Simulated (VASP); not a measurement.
# MgBr2 (P-1) in VASP: a series of runs, part 2 of 3

VASP 6.6.1. The steps go on from the part before.

### 3 Single point, PBEsol (strain +0.1312 x Voigt [0, 0, 0, 0, 0, 1], atoms carried along)

INCAR

```
SYSTEM = MgBr2
ALGO = Fast
EDIFF = 1E-7
ENCUT = 520
GGA = PS
ISIF = 2
ISMEAR = 0
LASPH = .True.
LCHARG = .True.
LELF = .True.
LREAL = .False.
LVHAR = .True.
LWAVE = .False.
NBANDS = 15
NELM = 100
PREC = Accurate
SIGMA = 0.05
```

KPOINTS

```
k-points
0
Gamma
  9 9 4
  0 0 0
```

POSCAR

```
MgBr2
1.0
    3.8100013907      0.2499360912      0.0000000000
   -1.6885496910      3.1745899472      0.0000000000
    0.0000000000      0.0000000000      6.2600000000
Mg Br
1 2
Direct
    0.0000000000      0.0000000000      0.0000000000
    0.3333333333      0.6666666667      0.2500000000
    0.6666666667      0.3333333333      0.7500000000
```

Potentials or basis: VASP PAW PBE potentials, release 64 (Mg, Br).

Launch:

```
> cat potpaw_PBE.64/Mg/POTCAR potpaw_PBE.64/Br/POTCAR > POTCAR
> mpirun -np 1 vasp_std > vasp.out
```

OUTCAR:

```text
SYSTEM = MgBr2
   EDIFF = 1E-7
   ENCUT = 520
   GGA = PS
   ISIF = 2
   ISMEAR = 0
   LASPH = .True.
   LREAL = .False.
   NELM = 100
   PREC = Accurate

 ion  position               nearest neighbor table
   1  0.000  0.000  0.000-   2 2.60   3 2.60   2 2.70   3 2.70   3 2.80   2 2.80
   2  0.333  0.667  0.250-   1 2.60   1 2.70   1 2.80
   3  0.667  0.333  0.750-   1 2.60   1 2.70   1 2.80

  Warning from LATTYP: Monoclinic adjustment (A1->A3, A2->A1, A3->A2)!
  LATTYP: Found a simple monoclinic cell.
 ALAT       =     3.5957226522
 B/A-ratio  =     1.7409574112
 C/A-ratio  =     1.0618701338
 COS(beta)  =    -0.4107996784

  Lattice vectors:

 A1 = (  -1.6885496910,   3.1745899472,   0.0000000000)
 A2 = (   0.0000000000,   0.0000000000,   6.2600000000)
 A3 = (   3.8100013907,   0.2499360912,   0.0000000000)

Analysis of symmetry for initial positions (statically):
=====================================================================
 Subroutine PRICEL returns:
 Original cell was already a primitive cell.

 Routine SETGRP: Setting up the symmetry group for a
 simple monoclinic supercell.

 Subroutine GETGRP returns: Found  2 space group operations
 (whereof  2 operations were pure point group operations)
 out of a pool of  4 trial point group operations.

The static configuration has the point symmetry S_2 .

Analysis of symmetry for dynamics (positions and initial velocities):
=====================================================================
 Subroutine PRICEL returns:
 Original cell was already a primitive cell.

 Routine SETGRP: Setting up the symmetry group for a
 simple monoclinic supercell.

 Subroutine GETGRP returns: Found  2 space group operations
 (whereof  2 operations were pure point group operations)
 out of a pool of  4 trial point group operations.

The dynamic configuration has the point symmetry S_2 .

 Subroutine INISYM returns: Found  2 space group operations
 (whereof  2 operations are pure point group operations),
 and found     1 'primitive' translations

----------------------------------------------------------------------------------------

                                     Primitive cell

  volume of cell :      78.3578

  direct lattice vectors                    reciprocal lattice vectors
     3.810001391  0.249936091  0.000000000     0.253617779  0.134898122  0.000000000
    -1.688549691  3.174589947  0.000000000    -0.019967378  0.304380757  0.000000000
     0.000000000  0.000000000  6.260000000     0.000000000  0.000000000  0.159744409

  length of vectors
     3.818190494  3.595722652  6.260000000     0.287262043  0.305034984  0.159744409

  position of ions in fractional coordinates (direct lattice)
     0.000000000  0.000000000  0.000000000
     0.333333333  0.666666667  0.250000000
     0.666666667  0.333333333  0.750000000

  ion indices of the primitive-cell ions
   primitive index   ion index
                 1           1
                 2           2
                 3           3

----------------------------------------------------------------------------------------

 KPOINTS: k-points

[... 27 lines left out ...]
  0.333333 -0.000000  0.000000      2.000000
  0.444444  0.000000  0.000000      2.000000
  0.000000  0.111111  0.000000      2.000000
[... 16 lines left out ...]
 -0.111111  0.222222  0.000000      2.000000
  0.000000  0.333333  0.000000      2.000000
 [... further k-points ...]
   k-points           NKPTS =    163   k-points in BZ     NKDIM =    163   number of bands    NBANDS=     15
   number of dos      NEDOS =    301   number of ions     NIONS =      3
   total plane-waves  NPLWV =  37632
   dimension x,y,z NGX =    28 NGY =   28 NGZ =   48
   dimension x,y,z NGXF=    56 NGYF=   56 NGZF=   96
   ions per type =               1   2
   NGX,Y,Z   is equivalent  to a cutoff of  12.19, 12.95, 12.75 a.u.
   NGXF,Y,Z  is equivalent  to a cutoff of  24.38, 25.89, 25.49 a.u.
 SYSTEM =  MgBr2
   PREC   = accura    normal or accurate (medium, high low for compatibility)
   ISTART =      0    job   : 0-new  1-cont  2-samecut
   ICHARG =      2    charge: 1-file 2-atom 10-const
   ISPIN  =      1    spin polarized calculation?
   LNONCOLLINEAR =      F non collinear calculations
   LSORBIT =      F    spin-orbit coupling
   LASPH  =      T    aspherical Exc in radial PAW
   ENCUT  =  520.0 eV  38.22 Ry    6.18 a.u.   7.10  6.69 11.64*2*pi/ulx,y,z
   NELM   =    100;   NELMIN=  2; NELMDL= -5     # of ELM steps
   EDIFF  = 0.1E-06   stopping-criterion for ELM
   LREAL  =      F    real-space projection
   EDIFFG = 0.1E-05   stopping-criterion for IOM
   NSW    =      0    number of steps for IOM
   IBRION =     -1    ionic relax: 0-MD 1-quasi-New 2-CG
   NFREE  =      0    steps in history (QN), initial steepest desc. (CG)
   ISIF   =      2    stress and relaxation
   ISYM   =      2    0-nonsym 1-usesym 2-fastsym
   POTIM  = 0.5000    time-step for ionic-motion
   TEBEG  =    0.0;   TEEND  =   0.0 temperature during run
   PSTRESS=    0.0 pullay stress
   NELECT =      16.0000    total number of electrons
   NUPDOWN=      -1.0000    fix difference up-down
   EMIN   =  10.00;   EMAX   =-10.00  energy-range for DOS
   EFERMI =   0.00;   METHOD = LEGACY
   ISMEAR =     0;   SIGMA  =   0.05  broadening in eV -4-tet -1-fermi 0-gaus
   EFERMI_NEDOS =   21; number of points for ismear=-14 and -15
   IALGO  =     68    algorithm
   IMIX   =      4    mixing-type and parameters
     AMIX     =   0.40;   BMIX     =  1.00
     AMIX_MAG =   1.60;   BMIX_MAG =  1.00
  volume/ion in A,a.u.               =      26.12       176.26
  Fermi-wavevector in a.u.,A,eV,Ry     =   0.964023  1.821739 12.644443  0.929340
  Thomas-Fermi vector in A             =   2.093619
   LORBIT       =      0    0 simple, 1 ext, 2 COOP (PROOUT), +10 PAW based schemes
   GGA     = PS    functional components
   LHFCALC =     F    Hartree Fock is set to
   AEXX    =    0.0000 exact exchange contribution
   IVDW    =     0    specifies the selected vdW correction
   LEPSILON=     F    determine dielectric tensor
   LRPA    =     F    only Hartree local field effects (RPA)
 non-spin polarized calculation
 RMM-DIIS sequential band-by-band and
 Gauss-broadening in eV      SIGMA  =   0.05
  energy-cutoff  :      520.00
  volume of cell :       78.36
 maximum number of plane-waves:      2131
   NGX = 15   NGY = 13   NGZ = 23

 number of electron      16.0000003 magnetization

 Free energy of the ion-electron system (eV)
  ---------------------------------------------------
  ext. energy  EPLUGINS =         0.00000000
  ---------------------------------------------------
  free energy    TOTEN  =        -9.82988182 eV

  energy without entropy =       -9.82988182  energy(sigma->0) =       -9.82988182

 E-fermi :   0.8378     XC(G=0):  -8.6786

 val. band max:        0.5710450917   @ k =   0.0000   0.0000   0.0000
 cond. band min:       4.3926543072   @ k =   0.0000   0.0000   0.0000
 fundamental gap:      3.8216092155
 Fermi energy:         0.8378111691

 k-point     1 :       0.0000    0.0000    0.0000
  band No.  band energies     occupation
      1     -13.5508      2.00000
      2     -12.9044      2.00000
      3      -3.2781      2.00000
      4      -0.3735      2.00000
      5      -0.0104      2.00000
      6       0.1673      2.00000
      7       0.3075      2.00000
      8       0.5710      2.00000
      9       4.3927      0.00000
     10       6.0426      0.00000
     11       8.6735      0.00000
     12       9.7611      0.00000
     13       9.8205      0.00000
     14      10.2842      0.00000
[... 401 lines left out ...]
      2     -12.6998      2.00000
      3      -2.7531      2.00000
      4      -2.2271      2.00000
      5      -1.6816      2.00000
      6      -0.7507      2.00000
      7      -0.1996      2.00000
      8       0.0281      2.00000
      9       6.0710      0.00000
     10       6.7738      0.00000
     11       7.5887      0.00000
     12       9.1071      0.00000
     13       9.5968      0.00000
     14      10.3073      0.00000
     15      11.1041      0.00000

 [... further k-points ...]
[... 5 lines left out ...]
  --------------------------------------------------------------------------------------
  -------------------------------------------------------------------------------------
  Total       -0.1438735      0.1686691     -0.6697924     -1.3704735     -0.1237095      0.1473433
  in kB       -2.9417732      3.4487667    -13.6952038    -28.0219880     -2.5294802      3.0127201
  external PRESSURE =      -4.3960701 kB  Pullay stress =       0.0000000 kB

 VOLUME and BASIS-vectors are now :
 -----------------------------------------------------------------------------
  energy-cutoff  :      520.00
  volume of cell :       78.36
      direct lattice vectors                 reciprocal lattice vectors
     3.810001391  0.249936091  0.000000000     0.253617779  0.134898122  0.000000000
    -1.688549691  3.174589947  0.000000000    -0.019967378  0.304380757  0.000000000
     0.000000000  0.000000000  6.260000000     0.000000000  0.000000000  0.159744409

 POSITION                                       TOTAL-FORCE (eV/Angst)
 -----------------------------------------------------------------------------------
      0.00000      0.00000      0.00000         0.000000      0.000000      0.000000
      0.14430      2.19971      1.56500         0.022475     -0.037054     -0.370210
      1.97715      1.22482      4.69500        -0.022475      0.037054      0.370210
 -----------------------------------------------------------------------------------
    total drift:                                0.000000     -0.000000     -0.000000

  FREE ENERGIE OF THE ION-ELECTRON SYSTEM (eV)
  ---------------------------------------------------
  free  energy   TOTEN  =        -9.8298818229 eV

  energy  without entropy=       -9.8298818229  energy(sigma->0) =       -9.82988182
```

stdout:

```text
POSCAR found type information on POSCAR MgBr
 POSCAR found :  2 types and       3 ions
 scaLAPACK will be used
 -----------------------------------------------------------------------------
|                                                                             |
|                                                                             |
|     You enforced a specific xc type in the INCAR file but a different       |
|     I HOPE YOU KNOW WHAT YOU ARE DOING!                                     |
|                                                                             |
 -----------------------------------------------------------------------------

 LDA part: xc-table for (Slater+PW92), standard interpolation
 POSCAR, INCAR and KPOINTS ok, starting setup
 FFT: planning ... GRIDC
 FFT: planning ... GRID_SOFT
 FFT: planning ... GRID
 WAVECAR not read
 entering main loop
```

It took 2.2 min on 1 thread of Intel Xeon Platinum 8259CL at 2.50GHz (Skylake/Cascade Lake), shared host; peak memory 0.33 GiB.

What came out:

* Free energy: -9.8299 eV
* Pressure: -0.4 GPa
* Largest force: 0.373 eV/Å
* Band gap on the k mesh: 3.82 eV, direct

Forces on the atoms (eV/Å):
```
Mg   0.000  0.000  0.000
Br   0.022 -0.037 -0.370
Br  -0.022  0.037  0.370
```

Levels at points of the mesh, in eV from the valence-band top:
| k point | band 6 | band 7 | band 8 | band 9 | band 10 | band 11 |
| --- | --- | --- | --- | --- | --- | --- |
| (0.00, 0.00, 0.00) | -0.40 | -0.26 | 0.00 | 3.82 | 5.47 | 8.10 |
| (0.00, 0.00, 0.50) | -0.62 | -0.29 | -0.14 | 5.17 | 5.46 | 7.90 |

Caveat: the PAW data sets were made with another functional, which shifts forces and pressure a little; the cell's inner coordinates are idealised or old, which leaves forces on the atoms.

(Part 2 of 3 ends here.)
